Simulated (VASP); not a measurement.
# IrRu (P-6m2) in VASP: notebook, part 2 of 2

VASP 6.6.1.

### Step 4. Single point, r2SCAN

File POSCAR:

```
IrRu
1.0
    2.7249110840      0.0000000000      0.0000000000
   -1.3624555420      2.3598422218      0.0000000000
    0.0000000000      0.0000000000      4.3306976446
Ru Ir
1 1
Direct
    0.6666666667      0.3333333333      0.0000000000
    0.0000000000      0.0000000000      0.5000000000
```

File INCAR.step1:

```
  ALGO = Normal
  EDIFF = 1E-4
  ENCUT = 520
  GGA = PE
  ISMEAR = 0
  LASPH = T
  LCHARG = F
  LREAL = F
  LWAVE = T
  NBANDS = 18
  NELM = 80
  PREC = Accurate
  SIGMA = 0.1
```

File INCAR.step2:

```
  ALGO = Normal
  EDIFF = 1E-7
  ENCUT = 520
  ISIF = 2
  ISMEAR = 0
  ISTART = 1
  LASPH = T
  LCHARG = F
  LMIXTAU = T
  LREAL = F
  LWAVE = F
  METAGGA = R2SCAN
  NBANDS = 18
  NELM = 80
  PREC = Accurate
  SIGMA = 0.1
```

File KPOINTS:

```
k-points
0
Gamma
  6 6 4
```

Potentials or basis: VASP PAW PBE potentials, release 64 (Ru_pv, Ir).

Launch:

```sh
> cat potpaw_PBE.64/Ru_pv/POTCAR potpaw_PBE.64/Ir/POTCAR > POTCAR
> cp INCAR.step1 INCAR
> mpirun -np 1 vasp_std > vasp.out
> cp INCAR.step2 INCAR
> mpirun -np 1 vasp_std > vasp.out
```

OUTCAR:

```text
EDIFF = 1E-7
   ENCUT = 520
   ISIF = 2
   ISMEAR = 0
   ISTART = 1
   LASPH = T
   LREAL = F
   METAGGA = R2SCAN
   NELM = 80
   PREC = Accurate

 ion  position               nearest neighbor table
   1  0.667  0.333  0.000-   2 2.68   2 2.68   2 2.68   2 2.68   2 2.68   2 2.68
   2  0.000  0.000  0.500-   1 2.68   1 2.68   1 2.68   1 2.68   1 2.68   1 2.68

  LATTYP: Found a hexagonal cell.
 ALAT       =     2.7249110840
 C/A-ratio  =     1.5892987004

  Lattice vectors:

 A1 = (   2.7249110840,   0.0000000000,   0.0000000000)
 A2 = (  -1.3624555420,   2.3598422218,   0.0000000000)
 A3 = (   0.0000000000,   0.0000000000,   4.3306976446)

Analysis of symmetry for initial positions (statically):
=====================================================================
 Subroutine PRICEL returns:
 Original cell was already a primitive cell.

 Routine SETGRP: Setting up the symmetry group for a
 hexagonal supercell.

 Subroutine GETGRP returns: Found 12 space group operations
 (whereof 12 operations were pure point group operations)
 out of a pool of 24 trial point group operations.

The static configuration has the point symmetry D_3h.

Analysis of symmetry for dynamics (positions and initial velocities):
=====================================================================
 Subroutine PRICEL returns:
 Original cell was already a primitive cell.

 Routine SETGRP: Setting up the symmetry group for a
 hexagonal supercell.

 Subroutine GETGRP returns: Found 12 space group operations
 (whereof 12 operations were pure point group operations)
 out of a pool of 24 trial point group operations.

The dynamic configuration has the point symmetry D_3h.

 Subroutine INISYM returns: Found 12 space group operations
 (whereof 12 operations are pure point group operations),
[... 106 lines left out ...]
   EFERMI =   0.00;   METHOD = LEGACY
   ISMEAR =     0;   SIGMA  =   0.10  broadening in eV -4-tet -1-fermi 0-gaus
   EFERMI_NEDOS =   21; number of points for ismear=-14 and -15
   IALGO  =     38    algorithm
   IMIX   =      4    mixing-type and parameters
     AMIX     =   0.40;   BMIX     =  1.00
     AMIX_MAG =   1.60;   BMIX_MAG =  1.00
  volume/ion in A,a.u.               =      13.92        93.96
  Fermi-wavevector in a.u.,A,eV,Ry     =   1.535983  2.902587 32.099457  2.359244
  Thomas-Fermi vector in A             =   2.642695
   LORBIT       =      0    0 simple, 1 ext, 2 COOP (PROOUT), +10 PAW based schemes
   METAGGA = R2SCAN    functional components
   LHFCALC =     F    Hartree Fock is set to
   AEXX    =    0.0000 exact exchange contribution
   IVDW    =     0    specifies the selected vdW correction
   LEPSILON=     F    determine dielectric tensor
   LRPA    =     F    only Hartree local field effects (RPA)
 non-spin polarized calculation
 Gauss-broadening in eV      SIGMA  =   0.10
  energy-cutoff  :      520.00
  volume of cell :       27.85
 maximum number of plane-waves:       768
   NGX = 11   NGY = 11   NGZ = 17

 number of electron      23.0000006 magnetization

 Free energy of the ion-electron system (eV)
  ---------------------------------------------------
  ext. energy  EPLUGINS =         0.00000000
  ---------------------------------------------------
  free energy    TOTEN  =       -77.71383279 eV

  energy without entropy =      -77.68799240  energy(sigma->0) =      -77.70091260

 E-fermi :  11.4677     XC(G=0): -15.3364

 val. band max:       11.4670996382   @ k =   0.1667   0.0000   0.5000
 cond. band min:      11.4735917133   @ k =   0.3333   0.0000   0.0000
 fundamental gap:      0.0064920751
 Fermi energy:        11.4677139783

 k-point     1 :       0.0000    0.0000    0.0000
  band No.  band energies     occupation
      1     -33.2778      2.00000
      2     -32.7710      2.00000
      3     -32.7710      2.00000
      4       1.0855      2.00000
      5       4.1369      2.00000
      6       7.8453      2.00000
[... 418 lines left out ...]
      5       5.6480      2.00000
      6       6.3770      2.00000
[... 10 lines left out ...]
     17      19.9216      0.00000
     18      21.8694      0.00000

------------------------ aborting loop because EDIFF is reached ----------------------------------------

  FORCE on cell =-STRESS in cart. coord.  units (eV):
  Direction    XX          YY          ZZ          XY          YZ          ZX
  --------------------------------------------------------------------------------------
  -------------------------------------------------------------------------------------
  Total        0.5902701      0.5902701     -0.3161258      0.0000000      0.0000000      0.0000000
  in kB       33.9600426     33.9600426    -18.1876804      0.0000000      0.0000000      0.0000000
  external PRESSURE =      16.5774683 kB  Pullay stress =       0.0000000 kB

 VOLUME and BASIS-vectors are now :
 -----------------------------------------------------------------------------
  energy-cutoff  :      520.00
  volume of cell :       27.85
      direct lattice vectors                 reciprocal lattice vectors
     2.724911084  0.000000000  0.000000000     0.366984452  0.211878572  0.000000000
    -1.362455542  2.359842222  0.000000000     0.000000000  0.423757144  0.000000000
     0.000000000  0.000000000  4.330697645     0.000000000  0.000000000  0.230909678

 POSITION                                       TOTAL-FORCE (eV/Angst)
 -----------------------------------------------------------------------------------
      1.36246      0.78661      0.00000         0.000000      0.000000      0.000000
      0.00000      0.00000      2.16535        -0.000000      0.000000      0.000000
 -----------------------------------------------------------------------------------
    total drift:                               -0.000000      0.000000      0.000000

  FREE ENERGIE OF THE ION-ELECTRON SYSTEM (eV)
  ---------------------------------------------------
  free  energy   TOTEN  =       -77.7138327878 eV

  energy  without entropy=      -77.6879924037  energy(sigma->0) =      -77.70091260
```

OSZICAR.step1:

```text
N       E                     dE             d eps       ncg     rms          rms(c)
DAV:   1     0.211962687961E+03    0.21196E+03   -0.12853E+04   756   0.133E+03
DAV:   2    -0.138805498970E+02   -0.22584E+03   -0.21792E+03   766   0.396E+02
DAV:   3    -0.192398142386E+02   -0.53593E+01   -0.52963E+01   912   0.685E+01
DAV:   4    -0.193111984274E+02   -0.71384E-01   -0.71285E-01   986   0.703E+00
DAV:   5    -0.193126321688E+02   -0.14337E-02   -0.14304E-02   956   0.966E-01    0.195E+01
DAV:   6    -0.183720665866E+02    0.94057E+00   -0.49077E+00   978   0.204E+01    0.857E+00
DAV:   7    -0.188829357383E+02   -0.51087E+00   -0.12115E+01  1002   0.226E+01    0.833E+00
DAV:   8    -0.180137708906E+02    0.86916E+00   -0.62160E+00   972   0.163E+01    0.127E+00
DAV:   9    -0.180059425431E+02    0.78283E-02   -0.65574E-02   848   0.215E+00    0.474E-01
DAV:  10    -0.180045109656E+02    0.14316E-02   -0.33155E-03   882   0.590E-01    0.105E-01
DAV:  11    -0.180044737026E+02    0.37263E-04   -0.21362E-04   564   0.128E-01
   1 F= -.18004474E+02 E0= -.17991259E+02  d E =-.264301E-01
```

It took 30 s on 1 thread of Intel Xeon Platinum 8559C (Emerald Rapids), shared host; peak memory 0.15 GiB.

What came out:

* Free energy: -77.7138 eV
* Pressure: 1.7 GPa
* Band gap on the k mesh: none (metal or under the smearing width)

Caveat: the k mesh is coarse (spacing up to 0.44 Å⁻¹), so the values aren't converged; the PAW data sets were made with another functional, which shifts forces and pressure a little.

### Step 5. The runs side by side

| k mesh | gap on the mesh (eV) | pressure (GPa) |
| --- | --- | --- |
| 3 × 3 × 1 | none | 13.0 |
| 3 × 3 × 2 | none | 12.3 |
| 6 × 6 × 4 | none | 1.7 |

Alike in all rows: task single point; level r2SCAN; potentials or basis VASP PAW PBE potentials, release 64 (Ru_pv, Ir); no spin polarisation; cell as given; cutoff (eV) 520; smearing gaussian 0.1 eV; the mesh is coarse, so values aren't converged.

Caveats: all runs use coarse meshes; the PAW data sets were made with another functional, which shifts forces and pressure a little.

Total energies depend on the potentials used, so only differences within one code and one set of settings carry meaning.
